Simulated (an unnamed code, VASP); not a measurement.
## Cross-check of MoSe2 between VASP and the unnamed code

Aim: how closely do two programs agree when they are given the same cell, functional and k mesh? The cell is taken from a series of runs on this material, whose earlier steps may have relaxed, scaled, displaced or heated it; both programs get it as it stands.

Main program and level: unnamed code; plane waves, with VASP 6.6.1 beside it; PBE with D3(BJ).

**1. The starting structure**

Symmetry: P6_3/mmc, No. 194, hexagonal system. Conventional cell: a = 3.277 Å, b = 3.277 Å, c = 12.729 Å, α = 90.00°, β = 90.00°, γ = 120.00°. Nearest to Mo lie 6 Se at 2.53 Å. Nearest to Se lie 3 Mo at 2.53 Å. Farther neighbours and most contacts between anions are not listed.

**2. VASP: zone-centre phonons, PBE with D3(BJ)**

Second derivatives magnify differences that forces hide, and they need a tight electronic threshold.

Lines of VASP's logs that name or quote its potential files are left out.

Input file INCAR:

```
SYSTEM = MoSe2
PREC = Accurate
ENCUT = 500
EDIFF = 1E-08
NELM = 120
ISMEAR = 0
SIGMA = 0.01
LREAL = .FALSE.
ALGO = Normal
GGA = PE
IVDW = 12
NBANDS = 32
LASPH = .TRUE.
LORBIT = 11
LWAVE = .FALSE.
LCHARG = .FALSE.
ISIF = 2
IBRION = 6
NFREE = 2
POTIM = 0.015
NSW = 1
GGA_COMPAT = .FALSE.
EFERMI = MIDGAP
KPAR = 2
```

Input file POSCAR:

```
MoSe2
1.0
    3.2769230914      0.0000000000      0.0000000000
   -1.6384615457      2.8378986434      0.0000000000
    0.0000000000      0.0000000000     12.7293868783
Mo Se
2 4
Direct
    0.3333333333      0.6666666667      0.2500000000
    0.6666666667      0.3333333333      0.7500000000
    0.3333333333      0.6666666667      0.6184965410
    0.6666666667      0.3333333333      0.1184965410
    0.3333333333      0.6666666667      0.8815034590
    0.6666666667      0.3333333333      0.3815034590
```

Input file KPOINTS:

```
Automatic mesh
0
Gamma
12 12 3
0 0 0
```

PAW data sets: Mo_sv and Se (PBE family, release 64).

The run is started by

```sh
> mpirun -np 2 vasp_std
```

Numbers of over 12 decimals in the logs are rounded to 6 here.

The program printed:

```text
[banner, memory and clock lines left out]
running    2 mpi-ranks, on    1 nodes
 distrk:  each k-point on    1 cores,    2 groups
 distr:  one band on    1 cores,    1 groups

 POSCAR found type information on POSCAR MoSe
 POSCAR found :  2 types and       6 ions
 LDA part: xc-table for (Slater+PW92), standard interpolation
 POSCAR, INCAR and KPOINTS ok, starting setup
 FFT: planning ... GRIDC
 FFT: planning ... GRID_SOFT
 FFT: planning ... GRID
 WAVECAR not read
 entering main loop
       N       E                     dE             d eps       ncg     rms          rms(c)
DAV:   1     0.434034816181E+03    0.43403E+03   -0.28503E+04  2752   0.148E+03
DAV:   2    -0.168895392904E+02   -0.45092E+03   -0.43896E+03  2976   0.372E+02
DAV:   3    -0.412475057019E+02   -0.24358E+02   -0.24129E+02  3064   0.741E+01
DAV:   4    -0.417297998433E+02   -0.48229E+00   -0.47967E+00  2984   0.997E+00
DAV:   5    -0.417395536316E+02   -0.97538E-02   -0.97462E-02  3160   0.130E+00    0.252E+01
DAV:   6    -0.405352192119E+02    0.12043E+01   -0.13846E+01  2640   0.199E+01    0.756E+00
DAV:   7    -0.401785253300E+02    0.35669E+00   -0.90949E+00  2688   0.141E+01    0.669E+00
DAV:   8    -0.398078493365E+02    0.37068E+00   -0.14054E+00  2960   0.626E+00    0.176E+00
DAV:   9    -0.398128547840E+02   -0.50054E-02   -0.13178E-01  3096   0.179E+00    0.100E+00
DAV:  10    -0.398079438834E+02    0.49109E-02   -0.27770E-02  2984   0.987E-01    0.138E-01
DAV:  11    -0.398081918641E+02   -0.24798E-03   -0.11086E-03  3072   0.176E-01    0.557E-02
DAV:  12    -0.398081790314E+02    0.12833E-04   -0.24979E-04  3024   0.911E-02    0.163E-02
DAV:  13    -0.398081936731E+02   -0.14642E-04   -0.39632E-05  2968   0.330E-02    0.142E-02
DAV:  14    -0.398081941780E+02   -0.50493E-06   -0.90785E-06  3152   0.156E-02    0.234E-03
DAV:  15    -0.398081942435E+02   -0.65464E-07   -0.31646E-07  2680   0.268E-03    0.329E-03
DAV:  16    -0.398081942390E+02    0.44884E-08   -0.17144E-07  3104   0.220E-03    0.391E-04
DAV:  17    -0.398081942326E+02    0.63319E-08   -0.72392E-09  2016   0.420E-04
   1 F= -.42684035E+02 E0= -.42684035E+02  d E =0.000000E+00
[... from here on, the cycles between the ionic steps are left out ...]
   2 F= -.42682051E+02 E0= -.42682051E+02  d E =0.000000E+00
   3 F= -.42682051E+02 E0= -.42682051E+02  d E =0.000000E+00
   4 F= -.42681020E+02 E0= -.42681020E+02  d E =0.000000E+00
   5 F= -.42681020E+02 E0= -.42681020E+02  d E =0.000000E+00
   6 F= -.42683085E+02 E0= -.42683085E+02  d E =0.000000E+00
   7 F= -.42683085E+02 E0= -.42683085E+02  d E =0.000000E+00
   8 F= -.42681727E+02 E0= -.42681727E+02  d E =0.000000E+00
 Finite differences progress:
  Degree of freedom:   4/  4
  Displacement:        1/  2
  Total:               7/  8
 bond charge predicted
       N       E                     dE             d eps       ncg     rms          rms(c)
DAV:   1    -0.398053401891E+02    0.55568E-03   -0.69601E-01  3216   0.300E+00    0.498E-01
DAV:   2    -0.398070921192E+02   -0.17519E-02   -0.22460E-02  3976   0.589E-01    0.228E-01
DAV:   3    -0.398070498402E+02    0.42279E-04   -0.38704E-04  3536   0.113E-01    0.126E-01
DAV:   4    -0.398070409139E+02    0.89263E-05   -0.16097E-04  4064   0.641E-02    0.270E-02
DAV:   5    -0.398070309560E+02    0.99579E-05   -0.70671E-05  4048   0.511E-02    0.998E-03
DAV:   6    -0.398070300035E+02    0.95256E-06   -0.73183E-06  4040   0.139E-02    0.460E-03
DAV:   7    -0.398070299652E+02    0.38275E-07   -0.60970E-07  3832   0.354E-03    0.281E-03
DAV:   8    -0.398070298766E+02    0.88624E-07   -0.12150E-07  3496   0.224E-03    0.585E-04
DAV:   9    -0.398070298847E+02   -0.81600E-08   -0.25806E-08  2960   0.805E-04
   9 F= -.42682886E+02 E0= -.42682886E+02  d E =0.000000E+00
 Finite differences progress:
  Degree of freedom:   4/  4
  Displacement:        2/  2
  Total:               8/  8
```

From OUTCAR (step 2):

```text
ion  position               nearest neighbor table
   1  0.333  0.667  0.250-   4 2.53   6 2.53   4 2.53   6 2.53   4 2.53   6 2.53
   2  0.667  0.333  0.750-   3 2.53   5 2.53   3 2.53   5 2.53   3 2.53   5 2.53
   3  0.333  0.667  0.618-   2 2.53   2 2.53   2 2.53
   4  0.667  0.333  0.118-   1 2.53   1 2.53   1 2.53
   5  0.333  0.667  0.882-   2 2.53   2 2.53   2 2.53
   6  0.667  0.333  0.382-   1 2.53   1 2.53   1 2.53

  LATTYP: Found a hexagonal cell.
 ALAT       =     3.2769230914
 C/A-ratio  =     3.8845546640

 Subroutine GETGRP returns: Found 24 space group operations
 (whereof 12 operations were pure point group operations)

The static configuration has the point symmetry D_3d.
 The point group associated with its full space group is D_6h.

 Found     38 irreducible k-points:

   k-points           NKPTS =     38   k-points in BZ     NKDIM =     38   number of bands    NBANDS=     32

   dimension x,y,z NGX =    24 NGY =   24 NGZ =   96
   dimension x,y,z NGXF=    48 NGYF=   48 NGZF=  192

   ENCUT  =  500.0 eV  36.75 Ry    6.06 a.u.   5.97  5.97 23.21*2*pi/ulx,y,z

   NELECT =      52.0000    total number of electrons

 k-points in reciprocal lattice and weights: Automatic mesh
   0.00000000  0.00000000  0.00000000       0.002
   0.08333333  0.00000000  0.00000000       0.014
   0.16666667 -0.00000000  0.00000000       0.014
   0.25000000  0.00000000  0.00000000       0.014
   0.33333333 -0.00000000  0.00000000       0.014
   0.41666667  0.00000000  0.00000000       0.014
   0.50000000  0.00000000  0.00000000       0.007
   0.08333333  0.08333333  0.00000000       0.014
   0.16666667  0.08333333  0.00000000       0.028
[...]
0.33333333  0.25000000  0.33333333       0.056
   0.33333333  0.33333333  0.33333333       0.009

 Edisp (eV)   -2.87583

 average (electrostatic) potential at core
       1 -75.2189       2 -75.2171       3 -51.7970       4 -51.8046       5 -51.7960
       6 -51.8073

 E-fermi :   7.1077

 k-point     1 :       0.0000    0.0000    0.0000
  band No.  band energies     occupation
    ...
     22       5.2665      2.00000
     23       5.2665      2.00000
     24       5.5286      2.00000
     25       6.0521      2.00000
     26       6.7262      2.00000
     27       9.1907      0.00000
     28       9.1907      0.00000
     29       9.2799      0.00000
     30       9.2799      0.00000
     31       9.3319      0.00000
    ...

 k-point     2 :       0.0833    0.0000    0.0000
  band No.  band energies     occupation
    ...
     22       5.1089      2.00000
     23       5.2477      2.00000
     24       5.5569      2.00000
     25       6.1798      2.00000
     26       6.5497      2.00000
     27       8.9894      0.00000
     28       9.0084      0.00000
     29       9.0617      0.00000
     30       9.1607      0.00000
     31       9.1637      0.00000
    ...

 k-point     3 :       0.1667   -0.0000    0.0000
  band No.  band energies     occupation
    ...
     22       4.7372      2.00000
     23       5.0583      2.00000
     24       5.5758      2.00000
     25       5.9432      2.00000
     26       6.0462      2.00000
     27       8.2792      0.00000
     28       8.6413      0.00000
     29       8.7957      0.00000
     30       8.8573      0.00000
     31       9.0614      0.00000
    ...

  FREE ENERGIE OF THE ION-ELECTRON SYSTEM (eV)
  ---------------------------------------------------
  free  energy   TOTEN  =       -42.6828862498 eV

  energy  without entropy=      -42.6828862498  energy(sigma->0) =      -42.68288625

 Eigenvectors and eigenvalues of the dynamical matrix
 ----------------------------------------------------

   1 f  =   10.528101 THz    66.150010 2PiTHz  351.179653 cm-1    43.540708 meV
             X         Y         Z           dx          dy          dz
     -0.000000  1.891932  3.182347     0.000000   -0.000000   -0.554515
      1.638462  0.945966  9.547040    -0.000000    0.000000    0.554515
     -0.000000  1.891932  7.873082     0.000000   -0.000000   -0.310253
      1.638462  0.945966  1.508388    -0.000000    0.000000    0.310253
     -0.000000  1.891932 11.220999     0.000000   -0.000000   -0.310253
      1.638462  0.945966  4.856305     0.000000    0.000000    0.310253

   2 f  =   10.411186 THz    65.415414 2PiTHz  347.279800 cm-1    43.057188 meV
             X         Y         Z           dx          dy          dz
     -0.000000  1.891932  3.182347    -0.000000    0.000000    0.557748
      1.638462  0.945966  9.547040    -0.000000    0.000000    0.557748
     -0.000000  1.891932  7.873082     0.000000   -0.000000   -0.307341
      1.638462  0.945966  1.508388     0.000000   -0.000000   -0.307341
     -0.000000  1.891932 11.220999     0.000000   -0.000000   -0.307341
      1.638462  0.945966  4.856305     0.000000   -0.000000   -0.307341

   3 f  =    8.481195 THz    53.288921 2PiTHz  282.902219 cm-1    35.075389 meV
             X         Y         Z           dx          dy          dz
     -0.000000  1.891932  3.182347     0.557789   -0.000062    0.000000
      1.638462  0.945966  9.547040     0.557789   -0.000062    0.000000
     -0.000000  1.891932  7.873082    -0.307304    0.000034    0.000000
      1.638462  0.945966  1.508388    -0.307304    0.000034    0.000000
     -0.000000  1.891932 11.220999    -0.307304    0.000034   -0.000000
      1.638462  0.945966  4.856305    -0.307304    0.000034   -0.000000

   4 f  =    8.481195 THz    53.288921 2PiTHz  282.902219 cm-1    35.075389 meV
             X         Y         Z           dx          dy          dz
     -0.000000  1.891932  3.182347     0.000062    0.557789    0.000000
      1.638462  0.945966  9.547040     0.000062    0.557789   -0.000000
     -0.000000  1.891932  7.873082    -0.000034   -0.307304    0.000000
      1.638462  0.945966  1.508388    -0.000034   -0.307304    0.000000
     -0.000000  1.891932 11.220999    -0.000034   -0.307304    0.000000
      1.638462  0.945966  4.856305    -0.000034   -0.307304    0.000000

   5 f  =    8.473689 THz    53.241760 2PiTHz  282.651847 cm-1    35.044347 meV
             X         Y         Z           dx          dy          dz
     -0.000000  1.891932  3.182347    -0.558343    0.000307    0.000000
      1.638462  0.945966  9.547040     0.558343   -0.000307   -0.000000
     -0.000000  1.891932  7.873082    -0.306800    0.000168    0.000000
      1.638462  0.945966  1.508388     0.306800   -0.000168   -0.000000
     -0.000000  1.891932 11.220999    -0.306800    0.000168   -0.000000
      1.638462  0.945966  4.856305     0.306800   -0.000168   -0.000000

   6 f  =    8.473689 THz    53.241760 2PiTHz  282.651847 cm-1    35.044347 meV
             X         Y         Z           dx          dy          dz
     -0.000000  1.891932  3.182347     0.000307    0.558343    0.000000
      1.638462  0.945966  9.547040    -0.000307   -0.558343    0.000000
     -0.000000  1.891932  7.873082     0.000168    0.306800   -0.000000
      1.638462  0.945966  1.508388    -0.000168   -0.306800    0.000000
     -0.000000  1.891932 11.220999     0.000168    0.306800   -0.000000
      1.638462  0.945966  4.856305    -0.000168   -0.306800    0.000000

   7 f  =    7.345073 THz    46.150453 2PiTHz  245.005252 cm-1    30.376766 meV
             X         Y         Z           dx          dy          dz
     -0.000000  1.891932  3.182347     0.000000   -0.000000    0.000000
      1.638462  0.945966  9.547040     0.000000   -0.000000    0.000000
     -0.000000  1.891932  7.873082    -0.000000    0.000000   -0.500000
      1.638462  0.945966  1.508388    -0.000000    0.000000   -0.500000
     -0.000000  1.891932 11.220999     0.000000    0.000000    0.500000
      1.638462  0.945966  4.856305     0.000000   -0.000000    0.500000

   8 f  =    7.154558 THz    44.953413 2PiTHz  238.650365 cm-1    29.588861 meV
             X         Y         Z           dx          dy          dz
     -0.000000  1.891932  3.182347     0.000000   -0.000000    0.000000
      1.638462  0.945966  9.547040    -0.000000    0.000000   -0.000000
     -0.000000  1.891932  7.873082     0.000000   -0.000000    0.500000
      1.638462  0.945966  1.508388    -0.000000    0.000000   -0.500000
     -0.000000  1.891932 11.220999    -0.000000   -0.000000   -0.500000
      1.638462  0.945966  4.856305     0.000000   -0.000000    0.500000

   9 f  =    5.030153 THz    31.605385 2PiTHz  167.787850 cm-1    20.803033 meV
             X         Y         Z           dx          dy          dz
     -0.000000  1.891932  3.182347     0.000000    0.000000   -0.000000
      1.638462  0.945966  9.547040     0.000000    0.000000   -0.000000
     -0.000000  1.891932  7.873082    -0.500000    0.000333    0.000000
      1.638462  0.945966  1.508388    -0.500000    0.000333    0.000000
     -0.000000  1.891932 11.220999     0.500000   -0.000333   -0.000000
      1.638462  0.945966  4.856305     0.500000   -0.000333   -0.000000

  10 f  =    5.030153 THz    31.605385 2PiTHz  167.787850 cm-1    20.803033 meV
             X         Y         Z           dx          dy          dz
     -0.000000  1.891932  3.182347    -0.000000   -0.000000    0.000000
      1.638462  0.945966  9.547040     0.000000    0.000000    0.000000
     -0.000000  1.891932  7.873082     0.000333    0.500000    0.000000
      1.638462  0.945966  1.508388     0.000333    0.500000    0.000000
     -0.000000  1.891932 11.220999    -0.000333   -0.500000    0.000000
      1.638462  0.945966  4.856305    -0.000333   -0.500000    0.000000

  11 f  =    4.962465 THz    31.180086 2PiTHz  165.530008 cm-1    20.523096 meV
             X         Y         Z           dx          dy          dz
     -0.000000  1.891932  3.182347     0.000000   -0.000000    0.000000
      1.638462  0.945966  9.547040    -0.000000   -0.000000   -0.000000
     -0.000000  1.891932  7.873082    -0.500000   -0.000547    0.000000
      1.638462  0.945966  1.508388     0.500000    0.000547    0.000000
     -0.000000  1.891932 11.220999     0.500000    0.000547   -0.000000
      1.638462  0.945966  4.856305    -0.500000   -0.000547    0.000000

  12 f  =    4.962465 THz    31.180086 2PiTHz  165.530008 cm-1    20.523096 meV
             X         Y         Z           dx          dy          dz
     -0.000000  1.891932  3.182347     0.000000    0.000000   -0.000000
      1.638462  0.945966  9.547040    -0.000000    0.000000    0.000000
     -0.000000  1.891932  7.873082    -0.000547    0.500000    0.000000
      1.638462  0.945966  1.508388     0.000547   -0.500000   -0.000000
     -0.000000  1.891932 11.220999     0.000547   -0.500000    0.000000
      1.638462  0.945966  4.856305    -0.000547    0.500000   -0.000000

  13 f  =    1.551377 THz     9.747590 2PiTHz   51.748369 cm-1     6.415977 meV
             X         Y         Z           dx          dy          dz
     -0.000000  1.891932  3.182347     0.000000    0.000000   -0.438764
      1.638462  0.945966  9.547040    -0.000000   -0.000000    0.438764
     -0.000000  1.891932  7.873082    -0.000000   -0.000000    0.392101
      1.638462  0.945966  1.508388     0.000000    0.000000   -0.392101
     -0.000000  1.891932 11.220999    -0.000000   -0.000000    0.392101
      1.638462  0.945966  4.856305     0.000000    0.000000   -0.392101
    [... 42 further lines ...]
      1.638462  0.945966  1.508388     0.064404    0.389122    0.000000
     -0.000000  1.891932 11.220999     0.064404    0.389122    0.000000
      1.638462  0.945966  4.856305     0.064404    0.389122    0.000000

 ELASTIC MODULI CONTR FROM IONIC RELAXATION (kBar)
 Direction    XX          YY          ZZ          XY          YZ          ZX
 --------------------------------------------------------------------------------
 XX        -363.9105   -207.6940   -767.0948     -0.0000     -0.0000     -0.0000
 YY        -207.6940   -363.9105   -767.0948      0.0000      0.0000     -0.0000
 ZZ        -767.0948   -767.0948  -2058.8863      0.0000     -0.0000     -0.0000
 XY          -0.0000      0.0000      0.0000    -78.1083     -0.0000     -0.0000
 YZ          -0.0000      0.0000     -0.0000     -0.0000  -1070.0987     -0.0000
 ZX          -0.0000     -0.0000     -0.0000     -0.0000     -0.0000  -1070.0970
 --------------------------------------------------------------------------------

 total charge
# of ion       s       p       d       tot
------------------------------------------
    1        2.274   6.186   3.954  12.414
    2        2.274   6.186   3.954  12.414
    3        1.481   2.329   0.066   3.875
    4        1.481   2.329   0.066   3.875
    5        1.481   2.329   0.066   3.875
    6        1.481   2.329   0.066   3.875
--------------------------------------------------
tot         10.471  21.686   8.170  40.328

[... 1 further part left out ...]
```

CONTCAR:

```
MoSe2
   1.00000000000000
     3.2769230914000000    0.0000000000000000    0.0000000000000000
    -1.6384615457000000    2.8378986434000000    0.0000000000000000
     0.0000000000000000    0.0000000000000000   12.7293868782999997
  Mo              Se
     2     4
Direct
     0.3333333332999970    0.6666666667000030    0.2500000000000000
     0.6666666667000030    0.3333333332999970    0.7500000000000000
     0.3333333332999971    0.6666666667000032    0.6173181653136122
     0.6666666667000030    0.3333333332999970    0.1184965409999990
     0.3333333332999970    0.6666666667000030    0.8815034590000010
     0.6666666667000030    0.3333333332999970    0.3815034590000010
```

This run has no spin polarisation, so a moment on Mo, if there is one, isn't seen. The last energy, forces, stress and levels in OUTCAR belong to the last displaced cell, not to the cell of POSCAR.

Levels, forces or a CONTCAR printed for this step are those of its last displaced cell, not of the structure at rest.

(Part 1 of 2 ends here.)

[Lines on the potential files, build, host, timing and source positions are cut from VASP's logs without a mark.]

[Logs are printed without paths, hosts, clocks, repeated set-up lines and the standing remarks that a program may print on its own settings, such as how far it seeks lower states.]

[Hosts, paths, dates, database ids (printed as entryN), source tags and the programs' standing remarks are cut or masked in the printed files.]

[VASP runs that did not converge can be left out without a line of their own.]
